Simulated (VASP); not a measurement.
# LiMg (P4/mmm) in VASP: further runs, part 2 of 2

VASP 6.6.1.

## 3. Single point, r2SCAN (biaxial strain in the a-b plane: -4.0 %, then relaxed in part)

The input, POSCAR:

```
LiMg
1.0
    3.2946871332      0.0000000000      0.0000000000
    0.0000000000      3.2946871332      0.0000000000
    0.0000000000      0.0000000000      3.6522375786
Li Mg
1 1
Direct
    0.0000000000      0.0000000000      0.0000000000
    0.5000000000      0.5000000000      0.5000000000
```

The input, INCAR.step1:

```
SYSTEM = LiMg
PREC = Accurate
ENCUT = 520
ISMEAR = 0
SIGMA = 0.1
LREAL = .FALSE.
LASPH = .TRUE.
NELM = 60
NBANDS = 10
GGA = PE
ALGO = Normal
EDIFF = 1E-4
LWAVE = .TRUE.
LCHARG = .FALSE.
```

The input, INCAR.step2:

```
SYSTEM = LiMg
PREC = Accurate
ENCUT = 520
EDIFF = 1E-6
ISMEAR = 0
SIGMA = 0.1
LREAL = .FALSE.
LASPH = .TRUE.
NELM = 60
ALGO = Normal
ISIF = 2
LWAVE = .FALSE.
LCHARG = .TRUE.
METAGGA = R2SCAN
LMIXTAU = .TRUE.
LELF = .TRUE.
LVHAR = .TRUE.
NBANDS = 10
ISTART = 1
```

The input, KPOINTS:

```
regular mesh
0
G
  12 12 12
  0 0 0
```

Potentials or basis: VASP PAW PBE potentials, release 64 (Li_sv, Mg).

Launch:

```console
> cat potpaw_PBE.64/Li_sv/POTCAR potpaw_PBE.64/Mg/POTCAR > POTCAR
> cp INCAR.step1 INCAR
> mpirun -np 1 vasp_std > vasp.out
> cp INCAR.step2 INCAR
> mpirun -np 1 vasp_std > vasp.out
```

Wall time 3.7 min (1 thread of Intel Xeon Platinum 8488C (Sapphire Rapids), shared host); peak memory 0.22 GiB.

Results (log left out):

```
Free energy            : -6.6375 eV
Band gap on the k mesh : zero (an odd number of electrons rules out a gap without spin polarisation)
```

Levels at points of the mesh, in eV from the Fermi level:
| k point | band 1 | band 2 | band 3 | band 4 | band 5 | band 6 | band 7 |
| --- | --- | --- | --- | --- | --- | --- | --- |
| (0.00, 0.00, 0.00) | -47.58 | -6.00 | 3.89 | 5.45 | 6.52 | 6.52 | 6.91 |
| (0.50, 0.00, 0.00) | -47.58 | -3.25 | -2.07 | 6.80 | 7.87 | 8.41 | 9.25 |
| (0.50, 0.50, 0.00) | -47.58 | -0.27 | -0.27 | 1.19 | 2.56 | 10.04 | 10.89 |
| (0.00, 0.00, 0.50) | -47.58 | -4.02 | -2.46 | 8.77 | 8.77 | 8.98 | 9.82 |
| (0.50, 0.00, 0.50) | -47.58 | -0.91 | -0.72 | 0.22 | 2.20 | 11.74 | 12.71 |
| (0.50, 0.50, 0.50) | -47.58 | 2.50 | 2.50 | 2.52 | 2.66 | 2.66 | 3.16 |

Caveat: the cell differs from its parent crystal (biaxial strain in the a-b plane: -4.0 %, then relaxed in part); the cutoff is under 1.25 times the usual one of these potentials, so pressure, stress and relaxed cells hold a basis-set (Pulay) error; the PAW data sets were made with another functional, which shifts forces and pressure a little.

## 4. Single point, r2SCAN (biaxial strain in the a-b plane: -6.0 %, then relaxed in part)

The input, POSCAR:

```
LiMg
1.0
    3.2260478180      0.0000000000      0.0000000000
    0.0000000000      3.2260478180      0.0000000000
    0.0000000000      0.0000000000      3.8948448950
Li Mg
1 1
Direct
    0.0000000000      0.0000000000      0.0000000000
    0.5000000000      0.5000000000      0.5000000000
```

The input, INCAR.step1:

```
PREC = Accurate ; ENCUT = 520
ISMEAR = 0 ; SIGMA = 0.1
LREAL = F ; LASPH = T
NELM = 60 ; NBANDS = 10
GGA = PE ; ALGO = Normal
EDIFF = 1E-4 ; LWAVE = T
LCHARG = F
```

The input, INCAR.step2:

```
PREC = Accurate ; ENCUT = 520
EDIFF = 1E-6 ; ISMEAR = 0
SIGMA = 0.1 ; LREAL = F
LASPH = T ; NELM = 60
ALGO = Normal ; ISIF = 2
LWAVE = F ; LCHARG = T
METAGGA = R2SCAN ; LMIXTAU = T
LELF = T ; LVHAR = T
NBANDS = 10 ; ISTART = 1
```

The input, KPOINTS:

```
Automatic mesh
0
Gamma
  12 12 12
```

Launch:

```console
> cat potpaw_PBE.64/Li_sv/POTCAR potpaw_PBE.64/Mg/POTCAR > POTCAR
> cp INCAR.step1 INCAR
> mpirun -np 1 vasp_std > vasp.out
> cp INCAR.step2 INCAR
> mpirun -np 1 vasp_std > vasp.out
```

Run time: 3.1 min. Hardware: 1 thread of Intel Xeon Platinum 8488C (Sapphire Rapids), shared host; peak memory 0.21 GiB.

It converged, with:

```yaml
Free_energy: -6.6268 eV
Band_gap_on_the_k_mesh: zero (an odd number of electrons rules out a gap without spin polarisation)
```

Levels at points of the mesh, in eV from the Fermi level:
| k point | band 1 | band 2 | band 3 | band 4 | band 5 | band 6 |
| --- | --- | --- | --- | --- | --- | --- |
| (0.00, 0.00, 0.00) | -47.68 | -6.01 | 2.58 | 4.59 | 7.19 | 7.19 |
| (0.50, 0.00, 0.00) | -47.68 | -3.05 | -2.00 | 5.74 | 6.67 | 7.55 |
| (0.50, 0.50, 0.00) | -47.67 | 0.03 | 0.03 | 1.63 | 2.69 | 9.22 |
| (0.00, 0.00, 0.50) | -47.68 | -4.42 | -2.68 | 9.01 | 9.17 | 9.17 |
| (0.50, 0.00, 0.50) | -47.68 | -1.11 | -0.76 | -0.06 | 2.06 | 12.19 |
| (0.50, 0.50, 0.50) | -47.67 | 2.53 | 2.53 | 2.54 | 2.54 | 2.55 |

Caveat: the cell differs from its parent crystal (biaxial strain in the a-b plane: -6.0 %, then relaxed in part); the cutoff is under 1.25 times the usual one of these potentials, so pressure, stress and relaxed cells hold a basis-set (Pulay) error; the PAW data sets were made with another functional, which shifts forces and pressure a little.

## 5. Single point, r2SCAN (biaxial strain in the a-b plane: +4.0 %, then relaxed in part)

The input, POSCAR:

```
LiMg
1.0
    3.5692443943      0.0000000000      0.0000000000
    0.0000000000      3.5692443943      0.0000000000
    0.0000000000      0.0000000000      3.2802570091
Li Mg
1 1
Direct
    0.0000000000      0.0000000000      0.0000000000
    0.5000000000      0.5000000000      0.5000000000
```

The input, INCAR.step1:

```
SYSTEM = LiMg
ALGO = Normal
EDIFF = 1E-4
ENCUT = 520
GGA = PE
ISMEAR = 0
LASPH = .True.
LCHARG = .False.
LREAL = .False.
LWAVE = .True.
NBANDS = 10
NELM = 60
PREC = Accurate
SIGMA = 0.1
```

The input, INCAR.step2:

```
SYSTEM = LiMg
ALGO = Normal
EDIFF = 1E-7
ENCUT = 520
ISIF = 2
ISMEAR = 0
ISTART = 1
LASPH = .True.
LCHARG = .False.
LMIXTAU = .True.
LREAL = .False.
LWAVE = .False.
METAGGA = R2SCAN
NBANDS = 10
NELM = 60
PREC = Accurate
SIGMA = 0.1
```

The input, KPOINTS:

```
k-points
0
Gamma
  12 12 12
  0 0 0
```

Potentials or basis: VASP PAW PBE potentials, release 64 (Li_sv, Mg).

Launch:

```console
> cat potpaw_PBE.64/Li_sv/POTCAR potpaw_PBE.64/Mg/POTCAR > POTCAR
> cp INCAR.step1 INCAR
> mpirun -np 1 vasp_std > vasp.out
> cp INCAR.step2 INCAR
> mpirun -np 1 vasp_std > vasp.out
```

OUTCAR:

```text
SYSTEM = LiMg
   EDIFF = 1E-7
   ENCUT = 520
   ISIF = 2
   ISMEAR = 0
   ISTART = 1
   LASPH = .True.
   LREAL = .False.
   METAGGA = R2SCAN
   NELM = 60
   PREC = Accurate

 ion  position               nearest neighbor table
   1  0.000  0.000  0.000-   2 3.01   2 3.01   2 3.01   2 3.01   2 3.01   2 3.01   2 3.01   2 3.01

   2  0.500  0.500  0.500-   1 3.01   1 3.01   1 3.01   1 3.01   1 3.01   1 3.01   1 3.01   1 3.01

  LATTYP: Found a simple tetragonal cell.
 ALAT       =     3.5692443943
 C/A-ratio  =     0.9190340158
[... 504 lines left out ...]

  FORCE on cell =-STRESS in cart. coord.  units (eV):
  Direction    XX          YY          ZZ          XY          YZ          ZX
  --------------------------------------------------------------------------------------
  -------------------------------------------------------------------------------------
  Total       -0.3662077     -0.3662077     -0.0236637      0.0000000      0.0000000      0.0000000
  in kB      -14.0403382    -14.0403382     -0.9072629      0.0000000      0.0000000      0.0000000
  external PRESSURE =      -9.6626464 kB  Pullay stress =       0.0000000 kB

 VOLUME and BASIS-vectors are now :
 -----------------------------------------------------------------------------
  energy-cutoff  :      520.00
  volume of cell :       41.79
      direct lattice vectors                 reciprocal lattice vectors
     3.569244394  0.000000000  0.000000000     0.280171344  0.000000000  0.000000000
     0.000000000  3.569244394  0.000000000     0.000000000  0.280171344  0.000000000
     0.000000000  0.000000000  3.280257009     0.000000000  0.000000000  0.304854161

 POSITION                                       TOTAL-FORCE (eV/Angst)
 -----------------------------------------------------------------------------------
      0.00000      0.00000      0.00000         0.000000      0.000000      0.000000
      1.78462      1.78462      1.64013         0.000000      0.000000      0.000000
 -----------------------------------------------------------------------------------
    total drift:                               -0.000000     -0.000000     -0.000000

  FREE ENERGIE OF THE ION-ELECTRON SYSTEM (eV)
  ---------------------------------------------------
  free  energy   TOTEN  =        -6.6361073068 eV

  energy  without entropy=       -6.6319579418  energy(sigma->0) =       -6.63403262
```

OUTCAR.step1:

```text
SYSTEM = LiMg
   EDIFF = 1E-4
   ENCUT = 520
   GGA = PE
   ISMEAR = 0
   LASPH = .True.
   LREAL = .False.
[... 535 lines left out ...]
      0.00000      0.00000      0.00000         0.000000      0.000000      0.000000
      1.78462      1.78462      1.64013         0.000000      0.000000      0.000000
 -----------------------------------------------------------------------------------
    total drift:                               -0.000000     -0.000000     -0.000000

  FREE ENERGIE OF THE ION-ELECTRON SYSTEM (eV)
  ---------------------------------------------------
  free  energy   TOTEN  =        -3.5283377951 eV

  energy  without entropy=       -3.5239250557  energy(sigma->0) =       -3.52613143
```

It took 5.2 min on 1 thread of Intel Xeon Platinum 8488C (Sapphire Rapids), shared host; peak memory 0.22 GiB.

Results:

```
Free energy            : -6.6361 eV
Band gap on the k mesh : zero (an odd number of electrons rules out a gap without spin polarisation)
```

Levels at points of the mesh, in eV from the Fermi level:
| k point | band 1 | band 2 | band 3 | band 4 | band 5 | band 6 | band 7 | band 8 |
| --- | --- | --- | --- | --- | --- | --- | --- | --- |
| (0.00, 0.00, 0.00) | -47.72 | -5.82 | 4.70 | 4.70 | 5.62 | 6.49 | 6.91 | 12.59 |
| (0.50, 0.00, 0.00) | -47.72 | -3.64 | -2.24 | 7.21 | 8.04 | 8.39 | 9.28 | 10.36 |
| (0.50, 0.50, 0.00) | -47.72 | -0.89 | -0.89 | -0.12 | 2.04 | 11.77 | 12.98 | 13.05 |
| (0.00, 0.00, 0.50) | -47.72 | -2.99 | -1.89 | 7.64 | 7.64 | 8.65 | 8.71 | 8.71 |
| (0.50, 0.00, 0.50) | -47.72 | -0.53 | -0.37 | 0.70 | 2.40 | 10.36 | 11.15 | 11.39 |
| (0.50, 0.50, 0.50) | -47.72 | 2.42 | 2.44 | 2.51 | 2.51 | 2.86 | 2.86 | 5.04 |

Caveat: the cell differs from its parent crystal (biaxial strain in the a-b plane: +4.0 %, then relaxed in part); the cutoff is under 1.25 times the usual one of these potentials, so pressure, stress and relaxed cells hold a basis-set (Pulay) error; the PAW data sets were made with another functional, which shifts forces and pressure a little.

## 6. Overview

```tsv
cell	gap on the mesh (eV)
a = 3.226, b = 3.226, c = 3.553 Å, 2 atoms	none
a = 3.295, b = 3.295, c = 3.652 Å, 2 atoms	none
a = 3.226, b = 3.226, c = 3.895 Å, 2 atoms	none
a = 3.569, b = 3.569, c = 3.280 Å, 2 atoms	none
```

Alike in all rows: task single point; level r2SCAN; potentials or basis VASP PAW PBE potentials, release 64 (Li_sv, Mg); no spin polarisation; k mesh 12 × 12 × 12; cutoff (eV) 520; smearing gaussian 0.1 eV.

Caveats: the cutoff is under 1.25 times the usual one of these potentials, so pressure, stress and relaxed cells hold a basis-set (Pulay) error; the PAW data sets were made with another functional, which shifts forces and pressure a little.

Total energies depend on the potentials used, so only differences within one code and one set of settings carry meaning.
